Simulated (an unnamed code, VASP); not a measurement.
# CdFe: VASP beside the unnamed code

Wanted: the spread between two codes on one cell, functional and k mesh. The cell is invented: As first built, before any earlier steps moved the atoms: it takes the MgCd structure with some of its atoms replaced by other elements, volume scaled by an estimate. It may not be a known or stable phase. The cell comes out of the VASP series on this material, whose earlier steps may have relaxed, scaled or displaced it; both programs get it as it stands.

Program: the unnamed code. Level of theory: plane waves, with VASP 6.6.1 beside it; relaxation of cell and atoms at PBE. Results are calculated unless marked as measured.

**1. The structure**

Symmetry: P-3m1, No. 164, trigonal system. Conventional cell: a = 2.939 Å, b = 2.939 Å, c = 8.996 Å, α = 90.00°, β = 90.00°, γ = 120.00°. Nearest to Cd lie 3 Fe at 2.87 Å and 9 Cd at 2.94 to 3.20 Å. Fe has 3 Fe at 2.38 Å and 3 Cd at 2.87 Å nearest. As first built, before any earlier steps moved the atoms: sites of the MgCd structure (space group 164) filled with other elements, volume scaled by an estimate. Farther neighbours are not listed.

**2. The unnamed code: relaxation of cell and atoms, PBE**

The unnamed code runs on its default PAW (the set named soft_2) files.

The relaxed volume is the usual yardstick between codes: its relative difference is about their pressure difference at one cell divided by the bulk modulus.

File input.yaml:

```yaml
crystal:
  lattice:
    - [2.9391405026, 0.0, 0.0]
    - [-1.4695702513, 2.5453704418, 0.0]
    - [0.0, 0.0, 8.9957979564]
  atoms:
    - { symbol: Cd, position: [0.66666667, 0.33333333, 0.8494461101] }
    - { symbol: Cd, position: [0.33333333, 0.66666667, 0.1505538899] }
    - { symbol: Fe, position: [0.33333333, 0.66666667, 0.5924664535], spin: 3.0 }
    - { symbol: Fe, position: [0.66666667, 0.33333333, 0.4075335465], spin: 3.0 }
hamiltonian:
  xc: pbe
  pseudopotentials: { kind: paw }
magnetization:
  spin_polarized: true
kpoints:
  mp_grid: { grid: [10, 10, 3] }
scf:
  occupations: { method: fermi_dirac, width: 0.05 }
relax:
  f_tol: 0.01
  max_steps: 60
  cell: { stress_tol: 0.05 }
output:
  forces: true
  stress: true
```

On the command line:

```console
$ dft run input.yaml --threads 4 --pin off --max-ram 9216MiB --backend cpu --events-out ev --progress --plain --runs-dir out
```

Numbers of over 12 decimals in the logs are rounded to 6 here.

The log of the run:

```text
Engine: dft, aarch64-unknown-linux-gnu
Pseudopotentials: kind: paw
Pseudopotential: Cd, paw, valence charge 20, recommended cutoff 420 eV (normal), Cd.paw
Pseudopotential: Fe, paw, valence charge 16, recommended cutoff 420 eV (normal), Fe.paw
Functional definition: PBE
  parameter kappa = 0.804
  parameter beta = 0.066725
  exchange = pbe_x(kappa = kappa, mu = beta*pi^2/3)
  correlation = pbe_c(beta = beta)
Crystal: 4 atoms, lattice volume = 67.299 Å³
Basis set: ecut = 420 eV, 1279 PW (Γ), exchange–correlation on 40×40×128 points (8 copies of the dense FFT grid, shifted against one another)
Bands: 47, of which v1, the nominal top of the filled ones, is band 36 counted from 1 (35 counted from 0)
Symmetry: 12 space group operations
Space group: P-3m1 (ITA 164), of the structure as read, at distance tolerance 4.1e-5 Å
Magnetic group: BNS 164.85 (UNI 1315), of the structure as read, at distance tolerance 4.1e-5 Å
k-points: 36 of 300
Non-local potential: Cd, projectors of the file, l = 0: 3, l = 1: 2, l = 2: 2, l = 3: 1
Non-local potential: Fe, projectors of the file, l = 0: 3, l = 1: 2, l = 2: 3, l = 3: 1
PAW form: soft (Blöchl's): semilocal exchange-correlation on the pseudo side does not see the compensation charge
PAW one-centre angular grid: Cd, 590 points (default); XC on 64 Gauss nodes
PAW one-centre angular grid: Fe, 590 points (default); XC on 64 Gauss nodes
Initial density: superposition of atomic densities (chi_scale 0.1, normalization cell)
Starting moments: Σ|m| = 6 μB on 2 of 4 sites
Initial wavefunctions: pseudopotential atomic-orbital guess
Functional: x = pbe(κ = 0.804, μ = 0.219515), c = pbe(β = 0.066725)
SCF iter   1: F=—  HF=-25468.811568 eV  |F-HF|=—  |Δ(HF+E_count)|=         —  Δρ=3.72e-2 (↑2.41e-2 ↓3.72e-2)  dr2=1.81e1  dr2_m=1.10e-1  M=5.377 μB ∫|m|=5.540 μB  β_m=0.30  ethr=3.10e-3  ⟨swp⟩=5.8  Hψ=11401  notcnv=0  defer=22
Mixer restart at iter 1: flushing history
preconditioner: auto → Kerker (q_TF=auto, 2.759 Å⁻¹)  [metal: Δε(μ)=0.010 eV  Ē_g=10.212 eV  σ=0.050 eV  W_gap=0.05  n_scr=24 (ndim 8)  ℏωp=28.6 eV  f_vac=0.000  D(μ)=2.63/eV (n_scr^D=24)]
spin=Collinear: Kerker preconditioning applied to the charge; magnetization (m = ρ↑ − ρ↓) channel mixes plain (no charge-response kernel on spin).
SCF iter   2: F=—  HF=-25469.301081 eV  |F-HF|=—  |Δ(HF+E_count)|=   4.90e-1  Δρ=2.96e-2 (↑1.79e-2 ↓2.96e-2)  dr2=1.45e1  dr2_m=5.99e-2  M=5.271 μB ∫|m|=5.477 μB  β_m=0.62  ethr=3.10e-3  ⟨swp⟩=2.1  Hψ=4454  notcnv=0  defer=254
SCF iter   3: F=—  HF=-25468.624811 eV  |F-HF|=—  |Δ(HF+E_count)|=   6.76e-1  Δρ=1.39e-2 (↑1.39e-2 ↓7.80e-3)  dr2=1.86e0  dr2_m=2.09e-2  M=4.804 μB ∫|m|=5.308 μB  β_m=0.71  ethr=3.10e-3  ⟨swp⟩=3.4  Hψ=5584  notcnv=0  defer=254
SCF iter   4: F=—  HF=-25468.549380 eV  |F-HF|=—  |Δ(HF+E_count)|=   7.54e-2  Δρ=6.57e-3 (↑4.34e-3 ↓6.57e-3)  dr2=4.38e-2  dr2_m=1.04e-2  M=4.868 μB ∫|m|=5.360 μB  β_m=0.71  ethr=2.59e-3  ⟨swp⟩=2.7  Hψ=5106  notcnv=0  defer=244
SCF iter   5: F=—  HF=-25468.709619 eV  |F-HF|=—  |Δ(HF+E_count)|=         —  Δρ=1.27e-2 (↑3.03e-3 ↓1.27e-2)  dr2=1.63e-1  dr2_m=1.91e-2  M=5.038 μB ∫|m|=5.497 μB  β_m=0.71  ethr=6.08e-5  ⟨swp⟩=2.4  Hψ=6469  notcnv=0  defer=260
Mixer restart at iter 5: flushing history
SCF iter   6: F=—  HF=-25468.774449 eV  |F-HF|=—  |Δ(HF+E_count)|=   6.48e-2  Δρ=8.78e-3 (↑8.78e-3 ↓4.59e-3)  dr2=2.12e-2  dr2_m=2.32e-2  M=5.152 μB ∫|m|=5.587 μB  β_m=0.77  ethr=6.08e-5  ⟨swp⟩=2.8  Hψ=6615  notcnv=0  defer=260
SCF iter   7: F=—  HF=-25468.764506 eV  |F-HF|=—  |Δ(HF+E_count)|=   9.94e-3  Δρ=4.40e-3 (↑3.79e-3 ↓4.40e-3)  dr2=6.55e-2  dr2_m=1.27e-4  M=5.137 μB ∫|m|=5.569 μB  β_m=0.70  ethr=2.94e-5  ⟨swp⟩=2.5  Hψ=7016  notcnv=0  defer=272
SCF iter   8: F=—  HF=-25468.755628 eV  |F-HF|=—  |Δ(HF+E_count)|=   8.88e-3  Δρ=1.21e-3 (↑9.61e-4 ↓1.21e-3)  dr2=3.19e-3  dr2_m=4.02e-5  M=5.189 μB ∫|m|=5.606 μB  β_m=0.85  ethr=2.94e-5  ⟨swp⟩=2.1  Hψ=5814  notcnv=0  defer=272
SCF iter   9: F=—  HF=-25468.757702 eV  |F-HF|=—  |Δ(HF+E_count)|=   2.07e-3  Δρ=1.60e-4 (↑9.48e-5 ↓1.60e-4)  dr2=1.07e-4  dr2_m=2.31e-6  M=5.163 μB ∫|m|=5.585 μB  β_m=0.85  ethr=4.43e-6  ⟨swp⟩=2.0  Hψ=4685  notcnv=0  defer=272
SCF iter  10: F=—  HF=-25468.757689 eV  |F-HF|=—  |Δ(HF+E_count)|=   1.35e-5  Δρ=2.15e-4 (↑2.15e-4 ↓1.18e-4)  dr2=9.48e-5  dr2_m=1.62e-6  M=5.160 μB ∫|m|=5.582 μB  β_m=0.92  ethr=1.48e-7  ⟨swp⟩=2.0  Hψ=5850  notcnv=0  defer=272
SCF iter  11: F=—  HF=-25468.757686 eV  |F-HF|=—  |Δ(HF+E_count)|=   3.04e-6  Δρ=3.53e-5 (↑3.53e-5 ↓3.40e-5)  dr2=1.06e-6  dr2_m=4.49e-7  M=5.160 μB ∫|m|=5.583 μB  β_m=0.84  ethr=1.32e-7  ⟨swp⟩=2.0  Hψ=3933  notcnv=0  defer=272
SCF iter  12: F=—  HF=-25468.757686 eV  |F-HF|=—  |Δ(HF+E_count)|=   3.73e-7  Δρ=1.52e-5 (↑6.93e-6 ↓1.52e-5)  dr2=4.19e-7  dr2_m=1.60e-8  M=5.160 μB ∫|m|=5.583 μB  β_m=0.92  ethr=1.47e-9  ⟨swp⟩=2.0  Hψ=5490  notcnv=0  defer=272
SCF iter  13: F=—  HF=-25468.757686 eV  |F-HF|=—  |Δ(HF+E_count)|=   2.96e-8  Δρ=6.89e-6 (↑6.89e-6 ↓3.33e-6)  dr2=4.30e-8  dr2_m=1.34e-8  M=5.160 μB ∫|m|=5.582 μB  β_m=0.96  ethr=5.81e-10  ⟨swp⟩=1.5  Hψ=3763  notcnv=0  defer=272
SCF iter  14: F=-25468.757686 eV  HF=-25468.757686 eV  |F-HF|=5.94e-8  |Δ(HF+E_count)|=   1.71e-9  Δρ=4.68e-6 (↑2.44e-6 ↓4.68e-6)  dr2=6.09e-8  dr2_m=9.93e-10  M=5.160 μB ∫|m|=5.582 μB  ethr=5.97e-11  ⟨swp⟩=2.0  Hψ=8806  notcnv=0
SCF 1 converged in 14 iterations: F = -25468.757686 eV  dr2 = 6.09e-8
  greatest PAW one-centre occupation: 1.003 electrons in one spin orbital (limit 2), on the Fe atom at site 3 (counted from 0), in its partial waves of l = 1
relax step   1: F+E_penalty+E_count = -25468.75768554 eV  Δ(F+E_penalty+E_count) = +0.000e0 eV  max|allowed force component| = 6.749e-2 eV/Å  Δτ_max = 0.0000 Å  P = +0.454 GPa  Ω = 67.299 Å³  (14 SCF iters, dr2 threshold 1.00e-7 eV, accepted)
[...]
relax step   2: F+E_penalty+E_count = -25468.75796731 eV  Δ(F+E_penalty+E_count) = -2.818e-4 eV  max|allowed force component| = 5.502e-2 eV/Å  Δτ_max = 0.0059 Å  P = +0.030 GPa  Ω = 67.735 Å³  energy of the carried Pulay correction = -1.989e-4 eV  (9 SCF iters, dr2 threshold 4.00e-7 eV, accepted)
[...]
relax step   3: F+E_penalty+E_count = -25468.75834164 eV  Δ(F+E_penalty+E_count) = -3.743e-4 eV  max|allowed force component| = 1.797e-2 eV/Å  Δτ_max = 0.0056 Å  P = -0.031 GPa  Ω = 67.721 Å³  energy of the carried Pulay correction = -1.924e-4 eV  (8 SCF iters, dr2 threshold 1.89e-7 eV, accepted)
[...]
relax step   4: F+E_penalty+E_count = -25468.75840508 eV  Δ(F+E_penalty+E_count) = -6.344e-5 eV  max|allowed force component| = 4.297e-3 eV/Å  Δτ_max = 0.0013 Å  P = -0.007 GPa  Ω = 67.693 Å³  energy of the carried Pulay correction = -1.797e-4 eV  (9 SCF iters, dr2 threshold 2.02e-8 eV, accepted)
[...]
relax step   5: F+E_penalty+E_count = -25468.75860121 eV  Δ(F+E_penalty+E_count) = -1.961e-4 eV  max|allowed force component| = 4.319e-3 eV/Å  Δτ_max = 0.0000 Å  P = -0.009 GPa  Ω = 67.693 Å³  stress off target by 2.69e-2 GPa  SCF on the basis re-selected at this cell (its energy is not comparable with the rows above)  (9 SCF iters)
basis re-selected at this cell: Δ(F+E_penalty+E_count) = -1.961e-4 eV, ΔP = -0.001 GPa vs the last step (what re-selecting the basis moved, of the pressure what is left beyond the Pulay correction that the steps carried, after the strain that the cell walked since its last selection, with what the two solves' SCF thresholds leave and, on support functions, any second-order correction that the steps lacked; it is no m [...]
SCF converged after 9 iterations
Magnetization: 5.2206 μB (38.6103 up, 33.3897 down)
Absolute magnetization: 5.6351 μB (∫|ρ↑−ρ↓|, with the PAW one-centre terms)
Spin contamination: 0.2156 ħ² per cell (⟨S²⟩ above its minimum at these occupations)
Per-site moments (μB) at R_I (Å): [(-0.022459, 1.185474), (-0.022459, 1.185474), (2.625255, 0.984485), (2.625255, 0.984485)]
Free energy (F): -25468.758601 eV
Harris-Foulkes:  -25468.758601 eV  (|F-HF|=1.46e-11)
Internal energy: -25468.731882 eV  (E = F + TS)
E sigma→0 (E₀):  -25468.745242 eV
Entropy (-TS):   -0.026719 eV (-6.680 meV/atom)
Fermi energy:    15.398397 eV
--- Per-component energies (eV) ---
  E_band       = -1271.725783
  E_kinetic    = 1705.257917
  E_local      = -10444.244042  (includes V_loc(G=0)·N_el)
  E_nonlocal   = 509.649917
  E_hartree    = 4691.656646
  E_xc         = -587.665235
  E_vxc        = -744.774770  (∫ρ·V_xc dr)
  E_paw        = -10900.926768  (= ΣΔE_a)
  E_vpaw       = -1680.929666  (= ΣTr[D̂ρ^β])
  E_aug_tail   = 0.001843  (compensation charges beyond the density's cutoff)
  E_ewald      = -10442.462161
  E_smearing   = -0.026719  (= −TS)
  E_closure    = -0.000000  (closes the sum)
  Σ components = -25468.758601   (vs F -25468.758601, Δ=0.00e0)
--- Forces (eV/Å), atoms counted from 1 ---
  atom   1  Cd    -0.00000000    -0.00000000     0.00074898
  atom   2  Cd     0.00000000     0.00000000    -0.00074898
  atom   3  Fe    -0.00000000    -0.00000000    -0.00431869
  atom   4  Fe     0.00000000     0.00000000     0.00431869
  max |Σ_I F_I| component: 9.25e-18 eV/Å
--- Stress (GPa, compression-positive) ---
       -0.026289       0.000000      -0.000000
        0.000000      -0.026289       0.000000
       -0.000000       0.000000       0.026885
  P = ⅓ Tr σ = -0.0086 GPa (-0.086 kbar)
--- Relaxed structure (4 steps of the walk, 4 accepted, 1 SCFs on fresh bases) ---
  F+E_penalty+E_count = -25468.75860121 eV   max|allowed force component| = 4.319e-3 eV/Å   (the final SCF, on the basis selected at the relaxed cell)
  cell:  # Å, volume = 67.6929 Å³
    - [2.940927, 0, 0]
    - [-1.470464, 2.546918, 0]
    - [0, 0, 9.037413]
  atoms:
    - { symbol: Cd, position: [0.666667, 0.333333, 0.849353] }
    - { symbol: Cd, position: [0.333333, 0.666667, 0.150647] }
    - { symbol: Fe, position: [0.333333, 0.666667, 0.592792] }
    - { symbol: Fe, position: [0.666667, 0.333333, 0.407208] }
```

It took 18 s on 4 threads of Arm Neoverse V1, shared host; peak memory 0.51 GiB; 67 s of CPU time.

(Continued in part 2 of 2.)

[Lines on the potential files, build, host, timing and source positions are cut from VASP's logs without a mark.]

[Logs are printed without paths, hosts, clocks, repeated set-up lines and the standing remarks that a program may print on its own settings, such as how far it seeks lower states.]

[Hosts, paths, dates, database ids (printed as entryN), source tags and the programs' standing remarks are cut or masked in the printed files.]
